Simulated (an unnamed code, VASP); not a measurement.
# NaYS2 in two plane-wave programs

Aim: how closely do two programs agree when they are given the same cell, functional and k mesh? The cell comes out of the VASP series on this material, whose earlier steps may have relaxed, scaled or displaced it; both programs get it as it stands.

Method: plane waves, with VASP 6.6.1 beside it; relaxation of cell and atoms at PBEsol, in the unnamed code.

**1. Set-up**

It takes space group R-3m (No. 166, trigonal). The conventional cell has a = 3.935 Å, b = 3.935 Å, c = 19.759 Å, α = 90.00°, β = 90.00°, γ = 120.00°. Y has 6 S at 2.72 Å nearest. S has 3 Y at 2.72 Å and 3 Na at 2.89 Å nearest. Nearest to Na lie 6 S at 2.89 Å. Farther neighbours and most contacts between anions are not listed.

**2. VASP: relaxation of cell and atoms, PBEsol**

The relaxed volume is the usual yardstick between codes: its relative difference is about their pressure difference at one cell divided by the bulk modulus.

Lines of VASP's logs that name or quote its potential files are left out.

INCAR reads:

```
SYSTEM = NaYS2
PREC = Accurate
ENCUT = 450
EDIFF = 1E-06
NELM = 100
ISMEAR = 0
SIGMA = 0.03
LREAL = .FALSE.
ALGO = Normal
GGA = PS
NBANDS = 21
LASPH = .TRUE.
LORBIT = 11
LWAVE = .FALSE.
LCHARG = .FALSE.
KPAR = 8
IBRION = 2
NSW = 50
ISIF = 3
EDIFFG = -0.006
```

POSCAR reads:

```
NaYS2
1.0
    1.9676115815      1.1360010762      6.5862760019
   -1.9676115815      1.1360010762      6.5862760019
    0.0000000000     -2.2720021526      6.5862760019
Y S Na
1 2 1
Direct
    0.5000000000      0.5000000000      0.5000000000
    0.7574263627      0.7574263627      0.7574263627
    0.2425736373      0.2425736373      0.2425736373
    0.0000000000      0.0000000000      0.0000000000
```

KPOINTS reads:

```
Automatic mesh
0
Gamma
6 6 6
0 0 0
```

The projector-augmented-wave data sets are Y_sv, S and Na_pv (PBE family, release 64).

Command:

```sh
$ mpirun -np 8 vasp_std
```

Numbers of over 12 decimals in the logs are rounded to 6 here.

The program printed:

```text
[banner, memory and clock lines left out]
running    8 mpi-ranks, on    1 nodes
 distrk:  each k-point on    1 cores,    8 groups
 distr:  one band on    1 cores,    1 groups

 POSCAR found type information on POSCAR Y S Na
 POSCAR found :  3 types and       4 ions
|                                                                             |
|           W    W    AA    RRRRR   N    N  II  N    N   GGGG   !!!           |
|           W    W   A  A   R    R  NN   N  II  NN   N  G    G  !!!           |
|           W    W  A    A  R    R  N N  N  II  N N  N  G       !!!           |
|           W WW W  AAAAAA  RRRRR   N  N N  II  N  N N  G  GGG   !            |
|           WW  WW  A    A  R   R   N   NN  II  N   NN  G    G                |
|           W    W  A    A  R    R  N    N  II  N    N   GGGG   !!!           |
|                                                                             |
|     For optimal performance we recommend to set                             |
|       NCORE = 2 up to number-of-cores-per-socket                            |
|     NCORE specifies how many cores store one orbital (NPAR=cpu/NCORE).      |
|     This setting can greatly improve the performance of VASP for DFT.       |
|     The default, NCORE=1 might be grossly inefficient on modern             |
|     multi-core architectures or massively parallel machines. Do your        |
|     Unfortunately you need to use the default for GW and RPA                |
|     calculations (for HF NCORE is supported but not extensively tested      |
|     yet).                                                                   |
|                                                                             |

|                                                                             |
|               ----> ADVICE to this user running VASP <----                  |
|                                                                             |
|     You enforced a specific xc type in the INCAR file but a different       |
|     [... a line on the potential file left out ...]
|     I HOPE YOU KNOW WHAT YOU ARE DOING!                                     |
|                                                                             |

 LDA part: xc-table for (Slater+PW92), standard interpolation
 POSCAR, INCAR and KPOINTS ok, starting setup
 FFT: planning ... GRIDC
 FFT: planning ... GRID_SOFT
 FFT: planning ... GRID
 WAVECAR not read
 entering main loop
       N       E                     dE             d eps       ncg     rms          rms(c)
DAV:   1     0.196859806723E+03    0.19686E+03   -0.13599E+04  1408   0.126E+03
DAV:   2    -0.648712110614E+01   -0.20335E+03   -0.19258E+03  1474   0.319E+02
DAV:   3    -0.252311368369E+02   -0.18744E+02   -0.18312E+02  2239   0.865E+01
DAV:   4    -0.261026952971E+02   -0.87156E+00   -0.86904E+00  2016   0.149E+01
DAV:   5    -0.261242542722E+02   -0.21559E-01   -0.21555E-01  1899   0.210E+00    0.303E+01
DAV:   6    -0.246214968309E+02    0.15028E+01   -0.33635E+00  1510   0.879E+00    0.227E+01
DAV:   7    -0.246148672932E+02    0.66295E-02   -0.21913E+00  1911   0.713E+00    0.666E+00
DAV:   8    -0.245359831457E+02    0.78884E-01   -0.68623E-01  1480   0.433E+00    0.152E+00
DAV:   9    -0.245296521924E+02    0.63310E-02   -0.55352E-02  1697   0.123E+00    0.364E-01
DAV:  10    -0.245297085950E+02   -0.56403E-04   -0.39842E-03  1918   0.356E-01    0.159E-01
DAV:  11    -0.245297189127E+02   -0.10318E-04   -0.23635E-04  2020   0.884E-02    0.446E-02
DAV:  12    -0.245297213116E+02   -0.23989E-05   -0.29480E-05  1838   0.294E-02    0.279E-02
DAV:  13    -0.245297236429E+02   -0.23313E-05   -0.72220E-06  1755   0.190E-02    0.157E-02
DAV:  14    -0.245297235023E+02    0.14057E-06   -0.10730E-06  1276   0.535E-03
   1 F= -.24529724E+02 E0= -.24529724E+02  d E =-.245297E+02
 curvature:   0.00 expect dE= 0.000E+00 dE for cont linesearch  0.000E+00
 trial: gam= 0.00000 g(F)=  0.622E-08 g(S)=  0.150E-04 ort = 0.000E+00 (trialstep = 0.100E+01)
 search vector abs. value=  0.150E-04
 bond charge predicted
       N       E                     dE             d eps       ncg     rms          rms(c)
DAV:   1    -0.245297977841E+02   -0.74141E-04   -0.18444E-03  1650   0.390E-01    0.753E-02
DAV:   2    -0.245297478365E+02    0.49948E-04   -0.18473E-04  1741   0.865E-02    0.322E-02
DAV:   3    -0.245297252045E+02    0.22632E-04   -0.46153E-05  1876   0.476E-02    0.232E-02
DAV:   4    -0.245297260120E+02   -0.80755E-06   -0.17243E-05  2169   0.156E-02    0.246E-02
DAV:   5    -0.245297277404E+02   -0.17284E-05   -0.15427E-06  1301   0.739E-03    0.750E-03
DAV:   6    -0.245297285122E+02   -0.77178E-06   -0.56322E-07   988   0.431E-03
   2 F= -.24529729E+02 E0= -.24529729E+02  d E =-.500984E-05
 trial-energy change:   -0.000005  1 .order   -0.000007   -0.000015    0.000001
 step:   0.9334(harm=  0.9334)  dis= 0.00001  next Energy=   -24.529730 (dE=-0.699E-05)
 reached required accuracy - stopping structural energy minimisation
```

Hardware: 8 MPI ranks of Intel Xeon 6975P-C (Granite Rapids), shared host.

Parts of OUTCAR (step 2):

```text
ion  position               nearest neighbor table
   1  0.500  0.500  0.500-   3 2.72   3 2.72   2 2.72   2 2.72   3 2.72   2 2.72
   2  0.757  0.757  0.757-   1 2.72   1 2.72   1 2.72
   3  0.243  0.243  0.243-   1 2.72   1 2.72   1 2.72
   4  0.000  0.000  0.000-

  LATTYP: Found a trigonal (rhomboedric) cell.
 ALAT       =     6.9671389647
 COS(alpha) =     0.8404856384

 Subroutine GETGRP returns: Found 12 space group operations
 (whereof 12 operations were pure point group operations)

The static configuration has the point symmetry D_3d.

 Found     32 irreducible k-points:

   k-points           NKPTS =     32   k-points in BZ     NKDIM =     32   number of bands    NBANDS=     21

   dimension x,y,z NGX =    48 NGY =   48 NGZ =   48
   dimension x,y,z NGXF=    96 NGYF=   96 NGZF=   96

   ENCUT  =  450.0 eV  33.07 Ry    5.75 a.u.  12.05 12.05 12.05*2*pi/ulx,y,z

   NELECT =      30.0000    total number of electrons

 k-points in reciprocal lattice and weights: Automatic mesh
   0.00000000  0.00000000  0.00000000       0.005
   0.16666667 -0.00000000  0.00000000       0.028
   0.33333333 -0.00000000 -0.00000000       0.028
   0.50000000 -0.00000000 -0.00000000       0.014
   0.16666667  0.16666667  0.00000000       0.028
   0.33333333  0.16666667  0.00000000       0.056
   0.50000000  0.16666667  0.00000000       0.056
  -0.33333333  0.16666667  0.00000000       0.056
  -0.16666667  0.16666667  0.00000000       0.028
[...]
-0.33333333  0.50000000  0.33333333       0.028
   0.50000000  0.50000000  0.50000000       0.005

 average (electrostatic) potential at core
       1 -36.7858       2 -87.3651       3 -87.3651       4 -45.4751

 E-fermi :   2.4435

 k-point     1 :       0.0000    0.0000    0.0000
  band No.  band energies     occupation
    ...
     11       0.6434      2.00000
     12       0.6434      2.00000
     13       2.1409      2.00000
     14       2.3062      2.00000
     15       2.3062      2.00000
     16       5.7482      0.00000
     17       5.7482      0.00000
     18       6.1933      0.00000
     19       6.4147      0.00000
     20       7.6716      0.00000
    ...

 k-point     2 :       0.1667   -0.0000    0.0000
  band No.  band energies     occupation
    ...
     11       0.3068      2.00000
     12       0.7171      2.00000
     13       1.2357      2.00000
     14       1.9986      2.00000
     15       2.1570      2.00000
     16       5.5321      0.00000
     17       6.2908      0.00000
     18       6.4003      0.00000
     19       7.2074      0.00000
     20       7.7729      0.00000
    ...

 k-point     3 :       0.3333   -0.0000   -0.0000
  band No.  band energies     occupation
    ...
     11      -0.0554      2.00000
     12       0.2616      2.00000
     13       0.7626      2.00000
     14       1.5481      2.00000
     15       1.6586      2.00000
     16       5.1239      0.00000
     17       7.1800      0.00000
     18       7.2010      0.00000
     19       7.7170      0.00000
     20       8.4258      0.00000
    ...

  Total        0.0065153      0.0065153     -0.0047906      0.0000000      0.0000000      0.0000000
  in kB        0.1182628      0.1182628     -0.0869573      0.0000000      0.0000000      0.0000000
  external PRESSURE =       0.0498561 kB  Pullay stress =       0.0000000 kB

  energy-cutoff  :      450.00
  volume of cell :       88.27
      direct lattice vectors                 reciprocal lattice vectors
     1.967207418  1.135767732  6.584232872     0.254167403  0.146743618  0.050625994
    -1.967207418  1.135767732  6.584232872    -0.254167403  0.146743618  0.050625994
     0.000000000 -2.271535465  6.584232872     0.000000000 -0.293487237  0.050625994

 POSITION                                       TOTAL-FORCE (eV/Angst)
 -----------------------------------------------------------------------------------
      0.00000     -0.00000      9.87635        -0.000000     -0.000000     -0.000000
      0.00000     -0.00000     14.96120        -0.000000      0.000000     -0.004943
      0.00000     -0.00000      4.79150         0.000000     -0.000000      0.004943
      0.00000     -0.00000     19.75270         0.000000     -0.000000     -0.000000
 -----------------------------------------------------------------------------------
    total drift:                                0.000000      0.000000     -0.000000

  FREE ENERGIE OF THE ION-ELECTRON SYSTEM (eV)
  ---------------------------------------------------
  free  energy   TOTEN  =       -24.5297285122 eV

  energy  without entropy=      -24.5297285122  energy(sigma->0) =      -24.52972851

 reached required accuracy - stopping structural energy minimisation

 total charge
# of ion       s       p       d       f       tot
--------------------------------------------------
    1        2.184   6.425   0.932   0.072   9.613
    2        1.315   2.452   0.000   0.000   3.767
    3        1.315   2.452   0.000   0.000   3.767
    4        0.048   5.985   0.000   0.000   6.034
--------------------------------------------------
tot          4.862  17.315   0.932   0.072  23.181

[... 3 further parts left out ...]
```

CONTCAR:

```
NaYS2
   1.00000000000000
     1.9672074183175436    1.1357677324778299    6.5842328721015875
    -1.9672074183175436    1.1357677324778299    6.5842328721015875
     0.0000000000000000   -2.2715354651555568    6.5842328721015768
  Y               S               Na
     1     2     1
Direct
     0.5000000000000000    0.5000000000000000    0.5000000000000000
     0.7574257427075897    0.7574257427075897    0.7574257427075897
     0.2425742572924103    0.2425742572924103    0.2425742572924103
     1.0000000000000000    1.0000000000000000    1.0000000000000000
```

[end of part 1 of 2]

[Lines on the potential files, build, host, timing and source positions are cut from VASP's logs without a mark.]

[Logs are printed without paths, hosts, clocks, repeated set-up lines and the standing remarks that a program may print on its own settings, such as how far it seeks lower states.]

[Hosts, paths, dates, database ids (printed as entryN), source tags and the programs' standing remarks are cut or masked in the printed files.]
